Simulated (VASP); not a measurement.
# LaCuNi4 (P-6m2) in VASP: relaxation of cell and atoms with PBEsol

Aim: the relaxation of cell and atoms of LaCuNi4 with PBEsol.

All numbers are computed with VASP 6.6.1; they aren't measurements. Logs are shortened: lines on timing, memory, paths and dates and some standing lists are left out, and cuts for length are marked.

### Step 1. The cell of the first run

The structure is hexagonal, space group P-6m2 (No. 187). The conventional cell has a = 4.992 Å, b = 4.992 Å, c = 3.940 Å, α = 90.00°, β = 90.00°, γ = 120.00°. La (site symmetry -6m2) has 3 Cu at 2.88 Å and 15 Ni at 2.88 to 3.18 Å and 2 La at 3.94 Å within 4.0 Å. Within 3.2 Å of Cu (site symmetry -6m2) lie 9 Ni at 2.45 to 2.88 Å and 3 La at 2.88 Å. Within 3.2 Å of Ni (site symmetry -6m2) lie 6 Ni at 2.44 Å and 3 Cu at 2.88 Å and 3 La at 2.88 Å. Within 3.2 Å of Ni (site symmetry mm2) lie 6 Ni at 2.44 to 2.51 Å and 2 Cu at 2.45 Å and 4 La at 3.18 Å.

### Step 2. Relaxation of cell and atoms, PBEsol, collinear spin, ferromagnetic start

Contents of INCAR:

```
SYSTEM = LaCuNi4
PREC = Accurate ; ENCUT = 600
EDIFF = 1E-6 ; ISMEAR = 0
SIGMA = 0.1 ; LREAL = .FALSE.
LASPH = .TRUE. ; NELM = 150
ALGO = Normal ; ISIF = 3
LWAVE = .FALSE. ; LCHARG = .FALSE.
ISPIN = 2 ; MAGMOM = 0 0 2 2 2 2
LORBIT = 11 ; LMAXMIX = 6
GGA = PS ; IBRION = 2
NSW = 80 ; EDIFFG = -0.005
KPAR = 4
```

Contents of KPOINTS:

```
regular mesh
0
G
  9 9 8
  0 0 0
```

Contents of POSCAR:

```
LaCuNi4
1.0
    4.9923574773      0.0000000000      0.0000000000
   -2.4961787386      4.3235084001      0.0000000000
    0.0000000000      0.0000000000      3.9397182400
La Cu Ni
1 1 4
Direct
    0.6666666700      0.3333333300      0.0000000000
    0.0000000000      0.0000000000      0.0000000000
    0.3333333300      0.6666666700      0.0000000000
    0.6647169700      0.8323584800      0.5000000000
    0.1676415200      0.8323584800      0.5000000000
    0.1676415200      0.3352830300      0.5000000000
```

Potentials or basis: VASP PAW PBE potentials, release 64 (La, Cu, Ni).

Command:

```console
$ cat potpaw_PBE.64/La/POTCAR potpaw_PBE.64/Cu/POTCAR potpaw_PBE.64/Ni/POTCAR > POTCAR
$ mpirun -np 4 vasp_std > vasp.out
```

OUTCAR:

```text
SYSTEM = LaCuNi4
   PREC = Accurate
   ENCUT = 600
   EDIFF = 1E-6
   ISMEAR = 0
   LREAL = .FALSE.
   LASPH = .TRUE.
   NELM = 150
   ISIF = 3
   ISPIN = 2
   LORBIT = 11
   GGA = PS
   IBRION = 2
   NSW = 80
   EDIFFG = -0.005

 ion  position               nearest neighbor table
   1  0.667  0.333  0.000-   2 2.88   3 2.88   3 2.88   2 2.88   2 2.88   3 2.88   4 3.18   4 3.18
                             4 3.18   4 3.18   6 3.18   6 3.18   6 3.18   6 3.18   5 3.18   5 3.18
   2  0.000  0.000  0.000-   6 2.45   6 2.45   4 2.45   4 2.45   5 2.45   5 2.45   1 2.88   3 2.88
                             3 2.88   1 2.88   1 2.88   3 2.88
   3  0.333  0.667  0.000-   5 2.44   5 2.44   6 2.44   6 2.44   4 2.44   4 2.44   2 2.88   1 2.88
                             1 2.88   2 2.88   2 2.88   1 2.88
   4  0.665  0.832  0.500-   3 2.44   3 2.44   2 2.45   2 2.45   5 2.48   6 2.48   5 2.51   6 2.51
                             1 3.18   1 3.18   1 3.18   1 3.18
   5  0.168  0.832  0.500-   3 2.44   3 2.44   2 2.45   2 2.45   6 2.48   4 2.48   6 2.51   4 2.51
                             1 3.18   1 3.18   1 3.18   1 3.18
   6  0.168  0.335  0.500-   3 2.44   3 2.44   2 2.45   2 2.45   5 2.48   4 2.48   5 2.51   4 2.51
                             1 3.18   1 3.18   1 3.18   1 3.18

  LATTYP: Found a hexagonal cell.
 ALAT       =     4.9923574773
 C/A-ratio  =     0.7891498672

  Lattice vectors:

 A1 = (   4.9923574773,   0.0000000000,   0.0000000000)
 A2 = (  -2.4961787386,   4.3235084001,   0.0000000000)
 A3 = (   0.0000000000,   0.0000000000,   3.9397182400)

Analysis of symmetry for initial positions (statically):
=====================================================================
 Subroutine PRICEL returns:
 Original cell was already a primitive cell.

 Routine SETGRP: Setting up the symmetry group for a
 hexagonal supercell.

 Subroutine GETGRP returns: Found 12 space group operations
 (whereof 12 operations were pure point group operations)
 out of a pool of 24 trial point group operations.

The static configuration has the point symmetry D_3h.

Analysis of symmetry for dynamics (positions and initial velocities):
=====================================================================
 Subroutine PRICEL returns:
 Original cell was already a primitive cell.

 Routine SETGRP: Setting up the symmetry group for a
 hexagonal supercell.

 Subroutine GETGRP returns: Found 12 space group operations
 (whereof 12 operations were pure point group operations)
 out of a pool of 24 trial point group operations.

The dynamic configuration has the point symmetry D_3h.

Analysis of structural, dynamic, and magnetic symmetry:
=====================================================================
 Subroutine PRICEL returns:
 Original cell was already a primitive cell.

 Routine SETGRP: Setting up the symmetry group for a
 hexagonal supercell.

 Subroutine GETGRP returns: Found 12 space group operations
 (whereof 12 operations were pure point group operations)
 out of a pool of 24 trial point group operations.

The overall configuration has the point symmetry D_3h.

 Subroutine INISYM returns: Found 12 space group operations
 (whereof 12 operations are pure point group operations),
 and found     1 'primitive' translations

----------------------------------------------------------------------------------------

                                     Primitive cell

  volume of cell :      85.0368

  direct lattice vectors                    reciprocal lattice vectors
     4.992357477  0.000000000  0.000000000     0.200306169  0.115646821  0.000000000
    -2.496178739  4.323508400  0.000000000     0.000000000  0.231293641  0.000000000
     0.000000000  0.000000000  3.939718240     0.000000000  0.000000000  0.253825258

  length of vectors
     4.992357477  4.992357477  3.939718240     0.231293641  0.231293641  0.253825258

  position of ions in fractional coordinates (direct lattice)
     0.666666670  0.333333330  0.000000000
     0.000000000  0.000000000  0.000000000
[... 29 lines left out ...]
  Length of vectors
     0.025699293  0.025699293  0.031728157

  Shift w.r.t. Gamma in fractional coordinates (k-lattice)
     0.000000000  0.000000000  0.000000000

 Subroutine IBZKPT returns following result:
 ===========================================

 Found     60 irreducible k-points:

 Following reciprocal coordinates:
            Coordinates               Weight
  0.000000  0.000000  0.000000      1.000000
  0.111111 -0.000000  0.000000      6.000000
  0.222222 -0.000000  0.000000      6.000000
  0.333333 -0.000000  0.000000      6.000000
  0.444444 -0.000000  0.000000      6.000000
  0.111111  0.111111  0.000000      6.000000
[... 16 lines left out ...]
  0.333333  0.222222  0.125000     24.000000
  0.333333  0.333333  0.125000      4.000000
 [... further k-points ...]
   k-points           NKPTS =     60   k-points in BZ     NKDIM =     60   number of bands    NBANDS=     41
   number of dos      NEDOS =    301   number of ions     NIONS =      6
   total plane-waves  NPLWV =  51200
   dimension x,y,z NGX =    40 NGY =   40 NGZ =   32
   dimension x,y,z NGXF=    80 NGYF=   80 NGZF=   64
   ions per type =               1   1   4
   NGX,Y,Z   is equivalent  to a cutoff of  13.32, 13.32, 13.50 a.u.
   NGXF,Y,Z  is equivalent  to a cutoff of  26.64, 26.64, 27.01 a.u.
 SYSTEM =  LaCuNi4
   PREC   = accura    normal or accurate (medium, high low for compatibility)
   ISTART =      0    job   : 0-new  1-cont  2-samecut
   ICHARG =      2    charge: 1-file 2-atom 10-const
   ISPIN  =      2    spin polarized calculation?
   LNONCOLLINEAR =      F non collinear calculations
   LSORBIT =      F    spin-orbit coupling
   LASPH  =      T    aspherical Exc in radial PAW
   ENCUT  =  600.0 eV  44.10 Ry    6.64 a.u.   9.97  9.97  7.87*2*pi/ulx,y,z
   NELM   =    150;   NELMIN=  2; NELMDL= -5     # of ELM steps
   EDIFF  = 0.1E-05   stopping-criterion for ELM
   LREAL  =      F    real-space projection
   EDIFFG = -.5E-02   stopping-criterion for IOM
   NSW    =     80    number of steps for IOM
   IBRION =      2    ionic relax: 0-MD 1-quasi-New 2-CG
   NFREE  =      1    steps in history (QN), initial steepest desc. (CG)
   ISIF   =      3    stress and relaxation
   ISYM   =      2    0-nonsym 1-usesym 2-fastsym
   POTIM  = 0.5000    time-step for ionic-motion
   TEBEG  =    0.0;   TEEND  =   0.0 temperature during run
   PSTRESS=    0.0 pullay stress
   NELECT =      62.0000    total number of electrons
   NUPDOWN=      -1.0000    fix difference up-down
   EMIN   =  10.00;   EMAX   =-10.00  energy-range for DOS
   EFERMI =   0.00;   METHOD = LEGACY
   ISMEAR =     0;   SIGMA  =   0.10  broadening in eV -4-tet -1-fermi 0-gaus
   EFERMI_NEDOS =   21; number of points for ismear=-14 and -15
   IALGO  =     38    algorithm
   IMIX   =      4    mixing-type and parameters
     AMIX     =   0.40;   BMIX     =  1.00
     AMIX_MAG =   1.60;   BMIX_MAG =  1.00
  volume/ion in A,a.u.               =      14.17        95.64
  Fermi-wavevector in a.u.,A,eV,Ry     =   1.473453  2.784423 29.539123  2.171064
  Thomas-Fermi vector in A             =   2.588344
   LORBIT       =     11    0 simple, 1 ext, 2 COOP (PROOUT), +10 PAW based schemes
   GGA     = PS    functional components
   LHFCALC =     F    Hartree Fock is set to
   AEXX    =    0.0000 exact exchange contribution
   IVDW    =     0    specifies the selected vdW correction
   LEPSILON=     F    determine dielectric tensor
   LRPA    =     F    only Hartree local field effects (RPA)
 conjugate gradient relaxation of ions
 spin polarized calculation
 Gauss-broadening in eV      SIGMA  =   0.10
  energy-cutoff  :      600.00
  volume of cell :       85.04
 maximum number of plane-waves:      2864
 NGX is ok and might be reduce to    40
   NGX = 19   NGY = 19   NGZ = 15

--------------------------------------- Ionic step        1  -------------------------------------------

 number of electron      61.9999995 magnetization       0.5623938

 Free energy of the ion-electron system (eV)
  ---------------------------------------------------
  ext. energy  EPLUGINS =         0.00000000
  ---------------------------------------------------
  free energy    TOTEN  =       -35.76684711 eV

  energy without entropy =      -35.73476522  energy(sigma->0) =      -35.75080617

------------------------ aborting loop because EDIFF is reached ----------------------------------------

  FORCE on cell =-STRESS in cart. coord.  units (eV):
  Direction    XX          YY          ZZ          XY          YZ          ZX
  --------------------------------------------------------------------------------------
  -------------------------------------------------------------------------------------
  Total       -1.5176868     -1.5176868     -1.1770308     -0.0000000      0.0000000      0.0000000
  in kB      -28.5947025    -28.5947025    -22.1764112     -0.0000000      0.0000000      0.0000000
  external PRESSURE =     -26.4552721 kB  Pullay stress =       0.0000000 kB
[... 307 lines left out ...]
--------------------------------------- Ionic step        9  -------------------------------------------

 number of electron      61.9999982 magnetization       0.4941092

 Free energy of the ion-electron system (eV)
  ---------------------------------------------------
  ext. energy  EPLUGINS =         0.00000000
  ---------------------------------------------------
  free energy    TOTEN  =       -35.78085906 eV

  energy without entropy =      -35.74827599  energy(sigma->0) =      -35.76456753

 E-fermi :   9.2204     XC(G=0): -12.4778

 val. band max:        9.2203185464   @ k =   0.1111  -0.0000   0.5000
 cond. band min:       9.2281278592   @ k =   0.0000   0.0000   0.0000
 fundamental gap:      0.0078093128
 Fermi energy:         9.2203889694

 spin component 1

 k-point     1 :       0.0000    0.0000    0.0000
  band No.  band energies     occupation
      1     -22.4196      1.00000
      2      -6.4086      1.00000
      3      -6.4086      1.00000
      4      -6.0003      1.00000
      5       1.5419      1.00000
      6       4.8763      1.00000
[... 1045 lines left out ...]
     40      12.5830      0.00000
     41      12.6245      0.00000

 [... further k-points ...]

 spin component 2

 k-point     1 :       0.0000    0.0000    0.0000
  band No.  band energies     occupation
      1     -22.4331      1.00000
      2      -6.4225      1.00000
      3      -6.4225      1.00000
      4      -6.0152      1.00000
      5       1.5384      1.00000
      6       4.9188      1.00000
[... 1080 lines left out ...]
  FREE ENERGIE OF THE ION-ELECTRON SYSTEM (eV)
  ---------------------------------------------------
  free  energy   TOTEN  =       -35.7808590611 eV

  energy  without entropy=      -35.7482759930  energy(sigma->0) =      -35.76456753

 reached required accuracy - stopping structural energy minimisation

 total charge

# of ion       s       p       d       f       tot
--------------------------------------------------
    1        2.069   5.598   0.835   0.200   8.701
    2        0.545   0.422   9.150   0.000  10.117
    3        0.550   0.441   8.393   0.000   9.384
    4        0.533   0.452   8.357   0.000   9.343
    5        0.533   0.452   8.357   0.000   9.343
    6        0.533   0.452   8.357   0.000   9.343
--------------------------------------------------
tot          4.764   7.818  43.448   0.200  56.231

 magnetization (x)

# of ion       s       p       d       f       tot
--------------------------------------------------
    1       -0.001  -0.002  -0.015  -0.005  -0.023
    2       -0.001  -0.004   0.013   0.000   0.007
    3       -0.001  -0.005   0.136   0.000   0.131
    4       -0.001  -0.003   0.142   0.000   0.137
    5       -0.001  -0.003   0.142   0.000   0.137
    6       -0.001  -0.003   0.142   0.000   0.137
--------------------------------------------------
tot         -0.006  -0.021   0.559  -0.005   0.527
```

Run time: 15 min. Hardware: 4 MPI ranks of Intel Xeon Platinum 8559C (Emerald Rapids), shared host; peak memory 0.58 GiB.

What came out:

```yaml
Free_energy: -35.7809 eV
Relaxed_volume: 13.90 Å³/atom
Relaxed_cell: a = 4.950 Å, b = 4.950 Å, c = 3.931 Å, α = 90.00°, β = 90.00°, γ = 120.00°
Space_group_after_relaxing_to_0.1_Å: P-6m2 (No. 187)
Energy_gained_by_relaxing: 2.3 meV/atom
Ionic_steps: 9
Pressure_after_relaxing: 0.0 GPa
Largest_force_after_relaxing: 0.004 eV/Å
Net_moment: 0.49 μB per cell
Site_moments: La -0.02; Cu +0.01; Ni +0.13, +0.14 (each value once) μB
Valence_electrons_inside_the_program's_atomic_spheres: La 8.70; Cu 10.12; Ni 9.38, 9.34 (each value once)
```

Forces in eV/Å, atoms in the order of the input:
```
La   0.000  0.000  0.000
Cu   0.000  0.000  0.000
Ni   0.000  0.000  0.000
Ni   0.003  0.002  0.000
Ni  -0.003  0.002  0.000
Ni   0.000 -0.004  0.000
```

The path:
```
step  energy change (eV)  largest force (eV/Å)  pressure (GPa)  volume (Å³)
   1              0.0000                0.0310           -2.65        85.04
   2             -0.0047                0.0154            2.31        82.19
   3             -0.0135                0.0067            0.08        83.45
   4             -0.0135                0.0072            0.01        83.48
   5             -0.0139                0.0003           -0.12        83.48
   6             -0.0140                0.0049           -0.12        83.48
   7             -0.0140                0.0031            0.16        83.35
   8             -0.0140                0.0041           -0.07        83.44
   9             -0.0140                0.0036            0.03        83.41
```

Final structure:
```
CELL_PARAMETERS angstrom
4.95002 0.00000 0.00000
-2.47501 4.28685 0.00000
0.00000 0.00000 3.93079
ATOMIC_POSITIONS crystal
La 0.66667 0.33333 0.00000
Cu 0.00000 0.00000 0.00000
Ni 0.33333 0.66667 0.00000
Ni 0.66442 0.83221 0.50000
Ni 0.16779 0.83221 0.50000
Ni 0.16779 0.33558 0.50000
```

Levels at points of the mesh, in eV from the Fermi level:
Spin up:
```csv
k point,band 27,band 28,band 29,band 30,band 31,band 32,band 33,band 34,band 35,band 36
"(0.00, 0.00, 0.00)",-0.77,-0.17,-0.17,0.07,0.17,1.29,1.29,1.38,1.94,2.29
"(0.00, 0.00, 0.50)",-0.69,-0.69,-0.28,-0.28,-0.19,-0.19,0.07,0.61,0.61,0.70
```
Spin down:
```
           k point  band 27  band 28  band 29  band 30  band 31  band 32  band 33  band 34  band 35  band 36
(0.00, 0.00, 0.00)    -0.66     0.01     0.01     0.20     0.28     1.37     1.40     1.40     1.98     2.27
(0.00, 0.00, 0.50)    -0.59    -0.59    -0.24    -0.24    -0.07    -0.07     0.28     0.66     0.66     0.70
```

Caveat: the PAW data sets were made with another functional, which shifts forces and pressure a little; spin-orbit coupling is left out, which moves the levels of the heavy elements.
